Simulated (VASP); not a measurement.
# TaAs: structure and properties in VASP

How well does r2SCAN reproduce what experiment finds for TaAs? The cell is relaxed first, and properties follow on it. The steps: relaxing cell and atoms (r2SCAN), single point with fields (r2SCAN), band structure (r2SCAN), density of states (r2SCAN), zone-centre phonons (r2SCAN), field gradients at the nuclei (r2SCAN) and bands along the symmetry lines (r2SCAN) with a changed input. The start is a computed cell from the Materials Project.

Main program and level: VASP 6.6.1; r2SCAN; plane waves and PAW (Ta_pv, As).

**What experiment says.**

“Comparative 181Ta-NQR Study of Weyl Monopnictides TaAs and TaP: Relevance of Weyl Fermion Excitations” (2023, arxiv:2307.16009) reports for TaAs, tetragonal I4_1md, by synchrotron powder XRD (powder from transport-grown crystals, 80 K): lattice constant a 3.43349 Å; lattice constant c 11.633 Å.

## (1) Set-up

Before any relaxation, the start is as follows. Symmetry: I4_1md, No. 109, tetragonal system. Conventional cell: a = 3.444 Å, b = 3.444 Å, c = 11.736 Å, α = 90.00°, β = 90.00°, γ = 90.00°. Nearest to Ta lie 6 As at 2.61 to 2.62 Å. As has 6 Ta at 2.61 to 2.62 Å nearest. Farther neighbours are not listed.

As a file:

```cif
data_structure
_symmetry_space_group_name_H-M 'P 1'
_symmetry_Int_Tables_number 1
_cell_length_a 6.3531
_cell_length_b 6.3531
_cell_length_c 6.3531
_cell_angle_alpha 148.550
_cell_angle_beta 148.550
_cell_angle_gamma 45.074
_cell_volume 69.59
loop_
_atom_site_label
_atom_site_type_symbol
_atom_site_fract_x
_atom_site_fract_y
_atom_site_fract_z
_atom_site_occupancy
Ta1 Ta 0.49997 0.99997 0.50000 1
Ta2 Ta 0.74997 0.74997 0.00000 1
As3 As 0.08263 0.58263 0.50000 1
As4 As 0.33263 0.33263 0.00000 1
```

## (2) Relaxing cell and atoms (r2SCAN)

The start need not lie at this functional's minimum. ISIF = 3 frees volume, shape and positions, and EDIFFG sets the threshold on forces and stress at which the search stops. r2SCAN adds the kinetic-energy density, costs more than a GGA and is run with LASPH.

INCAR

```
SYSTEM = TaAs
PREC = Accurate
ENCUT = 400
EDIFF = 1E-06
NELM = 100
ISMEAR = 0
SIGMA = 0.05
LREAL = .FALSE.
ALGO = Normal
METAGGA = R2SCAN
LASPH = .TRUE.
NBANDS = 22
LORBIT = 11
LWAVE = .FALSE.
LCHARG = .FALSE.
KPAR = 4
IBRION = 2
NSW = 60
ISIF = 3
EDIFFG = -0.01
```

POSCAR

```
TaAs
1.0
   -1.7218133622      1.7218133622      5.8679415361
    1.7218133622     -1.7218133622      5.8679415361
    1.7218133622      1.7218133622     -5.8679415361
Ta As
2 2
Direct
    0.4999673000      0.9999673000      0.5000000000
    0.7499673000      0.7499673000      0.0000000000
    0.0826321200      0.5826321200      0.5000000000
    0.3326321200      0.3326321200      0.0000000000
```

KPOINTS

```
Automatic mesh
0
Gamma
11 11 11
0 0 0
```

The projector-augmented-wave data sets are Ta_pv and As (PBE family, release 64).

The run is started by

```console
mpirun -np 4 vasp_std
```

Log:

```text
[banner, memory and clock lines left out]
running    4 mpi-ranks, on    1 nodes
 distrk:  each k-point on    1 cores,    4 groups
 distr:  one band on    1 cores,    1 groups

 POSCAR found type information on POSCAR TaAs
 POSCAR found :  2 types and       4 ions
|                                                                             |
|               ----> ADVICE to this user running VASP <----                  |
|                                                                             |
|     You enforced a specific xc type in the INCAR file but a different       |
|     [... a line on the potential file left out ...]
|     I HOPE YOU KNOW WHAT YOU ARE DOING!                                     |
|                                                                             |

 LDA part: xc-table for (None), standard interpolation
 POSCAR, INCAR and KPOINTS ok, starting setup
 FFT: planning ... GRIDC
 FFT: planning ... GRID_SOFT
 FFT: planning ... GRID
 WAVECAR not read
 entering main loop
       N       E                     dE             d eps       ncg     rms          rms(c)
DAV:   1     0.118141103992E+03    0.11814E+03   -0.15075E+04  5560   0.119E+03
DAV:   2    -0.128329786158E+03   -0.24647E+03   -0.23667E+03  6450   0.341E+02
DAV:   3    -0.137585349687E+03   -0.92556E+01   -0.90464E+01  7174   0.610E+01
DAV:   4    -0.137743083272E+03   -0.15773E+00   -0.15701E+00  6846   0.754E+00
DAV:   5    -0.137746848559E+03   -0.37653E-02   -0.37618E-02  7348   0.912E-01    0.222E+01
DAV:   6    -0.129026193927E+03    0.87207E+01   -0.62975E+00  6802   0.197E+01    0.863E+00
DAV:   7    -0.129069592953E+03   -0.43399E-01   -0.50302E-01  8016   0.498E+00    0.300E+00
DAV:   8    -0.129083326255E+03   -0.13733E-01   -0.71898E-02  6978   0.165E+00    0.635E-01
DAV:   9    -0.129082149869E+03    0.11764E-02   -0.40816E-03  7096   0.347E-01    0.237E-01
DAV:  10    -0.129082817466E+03   -0.66760E-03   -0.11772E-03  7108   0.236E-01    0.390E-02
DAV:  11    -0.129082799312E+03    0.18154E-04   -0.14903E-04  7354   0.736E-02    0.127E-02
DAV:  12    -0.129082797685E+03    0.16267E-05   -0.67044E-06  6672   0.199E-02    0.862E-03
DAV:  13    -0.129082796872E+03    0.81259E-06   -0.86315E-07  4694   0.492E-03
   1 F= -.12908280E+03 E0= -.12908244E+03  d E =-.129083E+03
 curvature:   0.00 expect dE= 0.000E+00 dE for cont linesearch  0.000E+00
 trial: gam= 0.00000 g(F)=  0.614E-05 g(S)=  0.607E-04 ort = 0.000E+00 (trialstep = 0.100E+01)
 search vector abs. value=  0.668E-04
 bond charge predicted
       N       E                     dE             d eps       ncg     rms          rms(c)
DAV:   1    -0.129083004425E+03   -0.20674E-03   -0.89031E-03  5622   0.826E-01    0.120E-01
DAV:   2    -0.129082845305E+03    0.15912E-03   -0.44570E-04  6228   0.176E-01    0.456E-02
DAV:   3    -0.129082811901E+03    0.33404E-04   -0.11495E-04  7080   0.798E-02    0.137E-02
DAV:   4    -0.129082812234E+03   -0.33361E-06   -0.15237E-05  7510   0.211E-02    0.673E-03
DAV:   5    -0.129082812718E+03   -0.48357E-06   -0.46878E-06  5674   0.156E-02
   2 F= -.12908281E+03 E0= -.12908246E+03  d E =-.158458E-04
[...]
3 F= -.12908282E+03 E0= -.12908247E+03  d E =-.244178E-04
 curvature:  -0.28 expect dE=-0.137E-04 dE for cont linesearch -0.900E-06
 ZBRENT: interpolating
 opt :   0.5399  next Energy=  -129.082822 (dE=-0.253E-04)
 bond charge predicted
       N       E                     dE             d eps       ncg     rms          rms(c)
DAV:   1    -0.129082823766E+03   -0.16719E-05   -0.11619E-04  5640   0.937E-02    0.132E-02
DAV:   2    -0.129082821400E+03    0.23653E-05   -0.59231E-06  6402   0.203E-02    0.492E-03
DAV:   3    -0.129082820574E+03    0.82626E-06   -0.13296E-06  3444   0.924E-03
   4 F= -.12908282E+03 E0= -.12908247E+03  d E =-.237019E-04
 curvature:  -0.27 expect dE=-0.735E-05 dE for cont linesearch -0.217E-07
 trial: gam= 0.37256 g(F)=  0.461E-05 g(S)=  0.226E-04 ort = 0.232E-05 (trialstep = 0.908E+00)
 search vector abs. value=  0.382E-04
 reached required accuracy - stopping structural energy minimisation
```

Wall time 6.1 min (4 MPI ranks of Intel Xeon 6975P-C (Granite Rapids), shared host); peak memory 1.4 GiB.

The logs omit lines about the potential files and the build; timing stands in the text.

OUTCAR, selected parts (step 2):

```text
ion  position               nearest neighbor table
   1  0.500  1.000  0.500-   4 2.61   4 2.61   3 2.62   3 2.62   3 2.62   3 2.62   2 3.40   2 3.40
                             2 3.40   2 3.40
   2  0.750  0.750  0.000-   3 2.61   3 2.61   4 2.62   4 2.62   4 2.62   4 2.62   1 3.40   1 3.40
                             1 3.40   1 3.40
   3  0.083  0.583  0.500-   2 2.61   2 2.61   1 2.62   1 2.62   1 2.62   1 2.62
   4  0.333  0.333  0.000-   1 2.61   1 2.61   2 2.62   2 2.62   2 2.62   2 2.62

  LATTYP: Found a body centered tetragonal cell.
 ALAT       =     3.4436267244
 C/A-ratio  =     3.4080009279

 Subroutine GETGRP returns: Found  8 space group operations
 (whereof  4 operations were pure point group operations)

The static configuration has the point symmetry C_2v.
 The point group associated with its full space group is C_4v.

 Found    126 irreducible k-points:

   k-points           NKPTS =    126   k-points in BZ     NKDIM =    126   number of bands    NBANDS=     22

   dimension x,y,z NGX =    42 NGY =   42 NGZ =   42
   dimension x,y,z NGXF=    84 NGYF=   84 NGZF=   84

   ENCUT  =  400.0 eV  29.40 Ry    5.42 a.u.  10.36 10.36 10.36*2*pi/ulx,y,z

   NELECT =      32.0000    total number of electrons

 k-points in reciprocal lattice and weights: Automatic mesh
   0.00000000  0.00000000  0.00000000       0.001
   0.09090909  0.00000000 -0.00000000       0.006
   0.18181818  0.00000000  0.00000000       0.006
   0.27272727  0.00000000  0.00000000       0.006
   0.36363636  0.00000000  0.00000000       0.006
   0.45454545  0.00000000  0.00000000       0.006
   0.09090909  0.09090909 -0.00000000       0.006
   0.18181818  0.09090909  0.00000000       0.012
   0.27272727  0.09090909  0.00000000       0.012
[...]
-0.45454545  0.45454545  0.45454545       0.003
  -0.45454545 -0.45454545  0.45454545       0.002

 average (electrostatic) potential at core
       1 -42.0584       2 -42.0584       3 -52.3341       4 -52.3341

 E-fermi :   6.9341

 k-point     1 :       0.0000    0.0000    0.0000
  band No.  band energies     occupation
    ...
     12       4.2574      2.00000
     13       4.4742      2.00000
     14       4.8822      2.00000
     15       5.1365      2.00000
     16       5.1365      2.00000
     17       7.8853      0.00000
     18       8.5805      0.00000
     19       9.4164      0.00000
     20      10.1354      0.00000
     21      10.1354      0.00000
    ...

 k-point     2 :       0.0909    0.0000   -0.0000
  band No.  band energies     occupation
    ...
     12       4.1716      2.00000
     13       4.4824      2.00000
     14       4.7708      2.00000
     15       5.1001      2.00000
     16       5.4154      2.00000
     17       7.7241      0.00000
     18       8.3809      0.00000
     19       9.3820      0.00000
     20       9.7887      0.00000
     21      10.4297      0.00000
    ...

 k-point     3 :       0.1818    0.0000    0.0000
  band No.  band energies     occupation
    ...
     12       3.9616      2.00000
     13       4.6411      2.00000
     14       4.9343      2.00000
     15       4.9496      2.00000
     16       5.8297      2.00000
     17       7.4726      0.00000
     18       8.1458      0.00000
     19       8.8021      0.00000
     20       9.5498      0.00000
     21      10.0938      0.00000
    ...

  Total        0.0301327      0.0301327     -0.0076835      0.0000000      0.0000000      0.0000000
  in kB        0.6942207      0.6942207     -0.1770184      0.0000000      0.0000000      0.0000000
  external PRESSURE =       0.4038077 kB  Pullay stress =       0.0000000 kB

  energy-cutoff  :      400.00
  volume of cell :       69.54
      direct lattice vectors                 reciprocal lattice vectors
    -1.721669052  1.721669052  5.865321792     0.000000000  0.290415861  0.085246815
     1.721669052 -1.721669052  5.865321792     0.290415861  0.000000000  0.085246815
     1.721669052  1.721669052 -5.865321792     0.290415861  0.290415861  0.000000000

 POSITION                                       TOTAL-FORCE (eV/Angst)
 -----------------------------------------------------------------------------------
      1.72167      0.00000      5.86509        -0.000000      0.000000      0.004886
      0.00000      0.00000      8.79775         0.000000     -0.000000      0.004886
      1.72167     -0.00000      0.96918        -0.000000     -0.000000     -0.004886
      0.00000      0.00000      3.90184         0.000000      0.000000     -0.004886
 -----------------------------------------------------------------------------------
    total drift:                               -0.000001     -0.000001      0.000570

  FREE ENERGIE OF THE ION-ELECTRON SYSTEM (eV)
  ---------------------------------------------------
  free  energy   TOTEN  =      -129.0828205742 eV

  energy  without entropy=     -129.0821150637  energy(sigma->0) =     -129.08246782

 reached required accuracy - stopping structural energy minimisation

 total charge
# of ion       s       p       d       tot
------------------------------------------
    1        0.282   6.165   2.386   8.833
    2        0.282   6.165   2.386   8.833
    3        1.191   1.723   0.085   2.999
    4        1.191   1.723   0.085   2.999
--------------------------------------------------
tot          2.947  15.777   4.941  23.665

[... 3 further parts left out ...]
```

The PAW data sets were made with PBE, which is usual practice but a small mismatch for other functionals. The electron count would fill whole bands, but the bands touch or overlap. That can be a semimetal, a small gap that the functional closes or, with several bands partly filled, an ordinary metal. The run keeps the 8 symmetry operations of its start, so it cannot find a distortion of lower symmetry.

Little changed from the start: no atom moved by 0.005 Å and no cell edge by 0.1 %.

This step gave:

| Item | Value |
| --- | --- |
| electrons | 32 |
| bands | 22 |
| irreducible k-points | 126 |
| symmetry operations | 8 |
| free energy (TOTEN) | -129.0828 eV |
| energy at zero smearing | -129.0825 eV |
| Fermi energy | 6.934 eV |
| pressure | 0.04038 GPa |
| metallic, judged on the points sampled | yes |
| SCF cycles over all ionic steps | 25 |

It ends with a largest force of 0.005 eV/Å and a pressure of 0.04 GPa.

(Part 1 of 4 ends here.)

[Lines on the potential files, build, host, timing and source positions are cut from VASP's logs without a mark.]

[Logs are printed without paths, hosts, clocks, repeated set-up lines and the standing remarks that a program may print on its own settings, such as how far it seeks lower states.]

[Hosts, paths, dates, database ids (printed as entryN), source tags and the programs' standing remarks are cut or masked in the printed files.]

[A measured line is paired with the nearest computed mode of its activity, which favours agreement.]

[In band tables of VASP the shares of atoms and orbitals are scaled to a sum of 1 inside the atoms' spheres.]
